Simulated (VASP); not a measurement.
# YCo2 (Fd-3m) in VASP: single point with PBEsol

Aim: the single point of YCo2 with PBEsol.

Program: VASP 6.6.1. These are calculated values, not measurements. Logs are shortened: lines on timing, memory, paths and dates and some standing lists are left out, and cuts for length are marked.

### Step 1. The cell of the first run

Symmetry: Fd-3m, No. 227, cubic system. The conventional cell has a = 7.215 Å, b = 7.215 Å, c = 7.215 Å, α = 90.00°, β = 90.00°, γ = 90.00°. Within 3.9 Å of Y (site symmetry -43m) lie 12 Co at 2.99 Å and 4 Y at 3.12 Å. Co (site symmetry -3m) has 6 Co at 2.55 Å and 6 Y at 2.99 Å within 3.4 Å.

### Step 2. Single point, PBEsol, collinear spin, antiferromagnetic start

The input, INCAR:

```
  ALGO = Normal
  EDIFF = 1E-6
  ENCUT = 600
  GGA = PS
  GGA_COMPAT = False
  ISIF = 2
  ISMEAR = 0
  ISPIN = 2
  LASPH = True
  LCHARG = False
  LMAXMIX = 4
  LORBIT = 11
  LREAL = False
  LWAVE = False
  MAGMOM = 0 0 3.2 -3.2 3.2 -3.2
  NBANDS = 42
  NELM = 200
  PREC = Accurate
  SIGMA = 0.1
```

The input, KPOINTS:

```
k-points
0
Gamma
  7 7 7
```

The input, POSCAR:

```
YCo2
1.0
    0.0000000000      3.6075000000      3.6075000000
    3.6075000000      0.0000000000      3.6075000000
    3.6075000000      3.6075000000      0.0000000000
Y Co
2 4
Direct
    0.0000000000      0.0000000000      0.0000000000
    0.2500000000      0.2500000000      0.2500000000
    0.6250000000      0.6250000000      0.6250000000
    0.1250000000      0.6250000000      0.6250000000
    0.6250000000      0.6250000000      0.1250000000
    0.6250000000      0.1250000000      0.6250000000
```

Potentials or basis: VASP PAW PBE potentials, release 64 (Y_sv, Co).

The run is started by

```sh
> cat potpaw_PBE.64/Y_sv/POTCAR potpaw_PBE.64/Co/POTCAR > POTCAR
> mpirun -np 1 vasp_std > vasp.out
```

OUTCAR:

```text
EDIFF = 1E-6
   ENCUT = 600
   GGA = PS
   ISIF = 2
   ISMEAR = 0
   ISPIN = 2
   LASPH = True
   LORBIT = 11
   LREAL = False
   NELM = 200
   PREC = Accurate

 ion  position               nearest neighbor table
   1  0.000  0.000  0.000-   3 2.99   3 2.99   3 2.99   4 2.99   5 2.99   6 2.99   6 2.99   4 2.99
                             6 2.99   5 2.99   4 2.99   5 2.99   2 3.12   2 3.12   2 3.12   2 3.12
   2  0.250  0.250  0.250-   4 2.99   5 2.99   6 2.99   3 2.99   3 2.99   3 2.99   4 2.99   4 2.99
                             5 2.99   6 2.99   5 2.99   6 2.99   1 3.12   1 3.12   1 3.12   1 3.12
   3  0.625  0.625  0.625-   4 2.55   5 2.55   6 2.55   5 2.55   6 2.55   4 2.55   1 2.99   2 2.99
                             1 2.99   2 2.99   1 2.99   2 2.99
   4  0.125  0.625  0.625-   3 2.55   5 2.55   6 2.55   3 2.55   5 2.55   6 2.55   1 2.99   2 2.99
                             2 2.99   1 2.99   2 2.99   1 2.99
   5  0.625  0.625  0.125-   3 2.55   3 2.55   4 2.55   6 2.55   6 2.55   4 2.55   1 2.99   2 2.99
                             1 2.99   2 2.99   1 2.99   2 2.99
   6  0.625  0.125  0.625-   3 2.55   5 2.55   3 2.55   4 2.55   5 2.55   4 2.55   1 2.99   2 2.99
                             1 2.99   2 2.99   1 2.99   2 2.99

  LATTYP: Found a face centered cubic cell.
 ALAT       =     7.2150000000

  Lattice vectors:

 A1 = (   0.0000000000,   3.6075000000,   3.6075000000)
 A2 = (   3.6075000000,   0.0000000000,   3.6075000000)
 A3 = (   3.6075000000,   3.6075000000,   0.0000000000)

Analysis of symmetry for initial positions (statically):
=====================================================================
 Subroutine PRICEL returns:
 Original cell was already a primitive cell.

 Routine SETGRP: Setting up the symmetry group for a
 face centered cubic supercell.

 Subroutine GETGRP returns: Found 48 space group operations
 (whereof 24 operations were pure point group operations)
 out of a pool of 48 trial point group operations.

The static configuration has the point symmetry T_d .
 The point group associated with its full space group is O_h .

Analysis of symmetry for dynamics (positions and initial velocities):
=====================================================================
 Subroutine PRICEL returns:
 Original cell was already a primitive cell.

 Routine SETGRP: Setting up the symmetry group for a
 face centered cubic supercell.

 Subroutine GETGRP returns: Found 48 space group operations
 (whereof 24 operations were pure point group operations)
 out of a pool of 48 trial point group operations.

The dynamic configuration has the point symmetry T_d .
 The point group associated with its full space group is O_h .

Analysis of structural, dynamic, and magnetic symmetry:
=====================================================================
 Subroutine PRICEL returns:
 Original cell was already a primitive cell.

 Routine SETGRP: Setting up the symmetry group for a
 face centered cubic supercell.

 Subroutine GETGRP returns: Found 16 space group operations
 (whereof  8 operations were pure point group operations)
 out of a pool of 48 trial point group operations.

The overall configuration has the point symmetry D_2d.
 The point group associated with its full space group is D_4h.

 Subroutine INISYM returns: Found 16 space group operations
 (whereof  8 operations are pure point group operations),
 and found     1 'primitive' translations

----------------------------------------------------------------------------------------

                                     Primitive cell

  volume of cell :      93.8964

  direct lattice vectors                    reciprocal lattice vectors
     0.000000000  3.607500000  3.607500000    -0.138600139  0.138600139  0.138600139
     3.607500000  0.000000000  3.607500000     0.138600139 -0.138600139  0.138600139
     3.607500000  3.607500000  0.000000000     0.138600139  0.138600139 -0.138600139

  length of vectors
     5.101775426  5.101775426  5.101775426     0.240062482  0.240062482  0.240062482

  position of ions in fractional coordinates (direct lattice)
     0.000000000  0.000000000  0.000000000
     0.250000000  0.250000000  0.250000000
     0.625000000  0.625000000  0.625000000
     0.125000000  0.625000000  0.625000000
     0.625000000  0.625000000  0.125000000
     0.625000000  0.125000000  0.625000000

  ion indices of the primitive-cell ions
   primitive index   ion index
                 1           1
                 2           2
                 3           3
                 4           4
                 5           5
                 6           6

----------------------------------------------------------------------------------------

 KPOINTS: k-points

Automatic generation of k-mesh.
 Grid dimensions read from file:
 generate k-points for:    7    7    7

 Generating k-lattice:

  Cartesian coordinates                     Fractional coordinates (reciprocal lattice)
    -0.019800020  0.019800020  0.019800020     0.142857143  0.000000000  0.000000000
     0.019800020 -0.019800020  0.019800020     0.000000000  0.142857143  0.000000000
     0.019800020  0.019800020 -0.019800020     0.000000000  0.000000000  0.142857143

  Length of vectors
     0.034294640  0.034294640  0.034294640

  Shift w.r.t. Gamma in fractional coordinates (k-lattice)
     0.000000000  0.000000000  0.000000000

 Subroutine IBZKPT returns following result:
 ===========================================

 Found     40 irreducible k-points:

 Following reciprocal coordinates:
            Coordinates               Weight
  0.000000  0.000000  0.000000      1.000000
  0.142857  0.000000  0.000000      8.000000
  0.285714  0.000000  0.000000      8.000000
  0.428571  0.000000  0.000000      8.000000
  0.142857  0.142857  0.000000      2.000000
  0.000000  0.142857  0.142857      4.000000
[... 16 lines left out ...]
 -0.285714  0.285714  0.000000      4.000000
  0.000000 -0.285714  0.285714      8.000000
 [... further k-points ...]
   k-points           NKPTS =     40   k-points in BZ     NKDIM =     40   number of bands    NBANDS=     42
   number of dos      NEDOS =    301   number of ions     NIONS =      6
   total plane-waves  NPLWV =  74088
   dimension x,y,z NGX =    42 NGY =   42 NGZ =   42
   dimension x,y,z NGXF=    84 NGYF=   84 NGZF=   84
   ions per type =               2   4
   NGX,Y,Z   is equivalent  to a cutoff of  13.69, 13.69, 13.69 a.u.
   NGXF,Y,Z  is equivalent  to a cutoff of  27.37, 27.37, 27.37 a.u.
 SYSTEM =  unknown system
   PREC   = accura    normal or accurate (medium, high low for compatibility)
   ISTART =      0    job   : 0-new  1-cont  2-samecut
   ICHARG =      2    charge: 1-file 2-atom 10-const
   ISPIN  =      2    spin polarized calculation?
   LNONCOLLINEAR =      F non collinear calculations
   LSORBIT =      F    spin-orbit coupling
   LASPH  =      T    aspherical Exc in radial PAW
   ENCUT  =  600.0 eV  44.10 Ry    6.64 a.u.  10.19 10.19 10.19*2*pi/ulx,y,z
   NELM   =    200;   NELMIN=  2; NELMDL= -5     # of ELM steps
   EDIFF  = 0.1E-05   stopping-criterion for ELM
   LREAL  =      F    real-space projection
   EDIFFG = 0.1E-04   stopping-criterion for IOM
   NSW    =      0    number of steps for IOM
   IBRION =     -1    ionic relax: 0-MD 1-quasi-New 2-CG
   NFREE  =      0    steps in history (QN), initial steepest desc. (CG)
   ISIF   =      2    stress and relaxation
   ISYM   =      2    0-nonsym 1-usesym 2-fastsym
   POTIM  = 0.5000    time-step for ionic-motion
   TEBEG  =    0.0;   TEEND  =   0.0 temperature during run
   PSTRESS=    0.0 pullay stress
   NELECT =      58.0000    total number of electrons
   NUPDOWN=      -1.0000    fix difference up-down
   EMIN   =  10.00;   EMAX   =-10.00  energy-range for DOS
   EFERMI =   0.00;   METHOD = LEGACY
   ISMEAR =     0;   SIGMA  =   0.10  broadening in eV -4-tet -1-fermi 0-gaus
   EFERMI_NEDOS =   21; number of points for ismear=-14 and -15
   IALGO  =     38    algorithm
   IMIX   =      4    mixing-type and parameters
     AMIX     =   0.40;   BMIX     =  1.00
     AMIX_MAG =   1.60;   BMIX_MAG =  1.00
  volume/ion in A,a.u.               =      15.65       105.61
  Fermi-wavevector in a.u.,A,eV,Ry     =   1.394230  2.634713 26.448064  1.943878
  Thomas-Fermi vector in A             =   2.517799
   LORBIT       =     11    0 simple, 1 ext, 2 COOP (PROOUT), +10 PAW based schemes
   GGA     = PS    functional components
   LHFCALC =     F    Hartree Fock is set to
   AEXX    =    0.0000 exact exchange contribution
   IVDW    =     0    specifies the selected vdW correction
   LEPSILON=     F    determine dielectric tensor
   LRPA    =     F    only Hartree local field effects (RPA)
 spin polarized calculation
 Gauss-broadening in eV      SIGMA  =   0.10
  energy-cutoff  :      600.00
  volume of cell :       93.90
 maximum number of plane-waves:      3147
 NGX is ok and might be reduce to    42
   NGX = 21   NGY = 21   NGZ = 21

 number of electron      57.9999997 magnetization       0.0000000

 number of electron      57.9999997 magnetization      -0.0000000

 Free energy of the ion-electron system (eV)
  ---------------------------------------------------
  ext. energy  EPLUGINS =         0.00000000
  ---------------------------------------------------
  free energy    TOTEN  =       -45.42222177 eV

  energy without entropy =      -45.38334842  energy(sigma->0) =      -45.40278510

 E-fermi :   6.5846     XC(G=0): -12.0468

 val. band max:        6.5837352731   @ k =   0.0000   0.2857   0.1429
 cond. band min:       6.5990668896   @ k =  -0.1429   0.1429   0.0000
 fundamental gap:      0.0153316165
 Fermi energy:         6.5845636312

 spin component 1

 k-point     1 :       0.0000    0.0000    0.0000
  band No.  band energies     occupation
      1     -35.2634      1.00000
      2     -35.0375      1.00000
      3     -15.5418      1.00000
      4     -15.5417      1.00000
      5     -15.5417      1.00000
      6     -15.0239      1.00000
[... 1045 lines left out ...]
     40      12.1606      0.00000
     41      12.2026      0.00000

 [... further k-points ...]

 spin component 2

 k-point     1 :       0.0000    0.0000    0.0000
  band No.  band energies     occupation
      1     -35.2634      1.00000
      2     -35.0375      1.00000
      3     -15.5418      1.00000
      4     -15.5417      1.00000
      5     -15.5417      1.00000
      6     -15.0239      1.00000
[... 1045 lines left out ...]
     40      12.1606      0.00000
     41      12.2026      0.00000

 [... further k-points ...]

 [bands above 41 left out]

------------------------ aborting loop because EDIFF is reached ----------------------------------------

  FORCE on cell =-STRESS in cart. coord.  units (eV):
  Direction    XX          YY          ZZ          XY          YZ          ZX
  --------------------------------------------------------------------------------------
  -------------------------------------------------------------------------------------
  Total       -6.6273519     -6.6273519     -6.6256680      0.0000000      0.0000000      0.0000000
  in kB     -113.0841138   -113.0841138   -113.0553817      0.0000000      0.0000000      0.0000000
  external PRESSURE =    -113.0745364 kB  Pullay stress =       0.0000000 kB

 VOLUME and BASIS-vectors are now :
 -----------------------------------------------------------------------------
  energy-cutoff  :      600.00
  volume of cell :       93.90
      direct lattice vectors                 reciprocal lattice vectors
     0.000000000  3.607500000  3.607500000    -0.138600139  0.138600139  0.138600139
     3.607500000  0.000000000  3.607500000     0.138600139 -0.138600139  0.138600139
     3.607500000  3.607500000  0.000000000     0.138600139  0.138600139 -0.138600139

 POSITION                                       TOTAL-FORCE (eV/Angst)
 -----------------------------------------------------------------------------------
      0.00000      0.00000      0.00000         0.000000     -0.000000     -0.000000
      1.80375      1.80375      1.80375        -0.000000      0.000000      0.000000
      4.50938      4.50938      4.50938         0.000000     -0.000000     -0.000000
      4.50938      2.70563      2.70563         0.000000     -0.000000     -0.000000
      2.70563      2.70563      4.50938         0.000000     -0.000000     -0.000000
      2.70563      4.50938      2.70563         0.000000     -0.000000     -0.000000
 -----------------------------------------------------------------------------------
    total drift:                                0.000000      0.000000      0.000000

  FREE ENERGIE OF THE ION-ELECTRON SYSTEM (eV)
  ---------------------------------------------------
  free  energy   TOTEN  =       -45.4222217727 eV

  energy  without entropy=      -45.3833484219  energy(sigma->0) =      -45.40278510

 total charge

# of ion       s       p       d       f       tot
--------------------------------------------------
    1        2.265   6.413   1.135   0.048   9.861
    2        2.265   6.413   1.135   0.048   9.861
    3        0.487   0.389   7.291   0.000   8.166
    4        0.487   0.389   7.291   0.000   8.166
    5        0.487   0.389   7.291   0.000   8.166
    6        0.487   0.389   7.291   0.000   8.166
--------------------------------------------------
tot          6.477  14.380  31.433   0.097  52.387

 magnetization (x)

# of ion       s       p       d       f       tot
--------------------------------------------------
    1        0.000   0.000   0.000   0.000   0.000
    2        0.000   0.000   0.000   0.000   0.000
    3        0.000   0.000   0.003   0.000   0.003
    4       -0.000  -0.000  -0.003   0.000  -0.003
    5        0.000   0.000   0.003   0.000   0.003
    6       -0.000  -0.000  -0.003   0.000  -0.003
--------------------------------------------------
tot          0.000   0.000   0.000   0.000   0.000
```

Run time: 6.4 min. Hardware: 1 thread of Intel Xeon 6975P-C (Granite Rapids), shared host; peak memory 0.5 GiB.

Results:

| Item | Value |
| --- | --- |
| Free energy | -45.4222 eV |
| Pressure | -11.3 GPa |
| Band gap on the k mesh | zero (filled and empty bands overlap) |
| Net moment | 0.00 μB per cell |
| Valence electrons inside the program's atomic spheres | Y 9.86; Co 8.17 |

Caveat: the cell stands under tension; the moments typed at the start vanished in this run; the PAW data sets were made with another functional, which shifts forces and pressure a little.
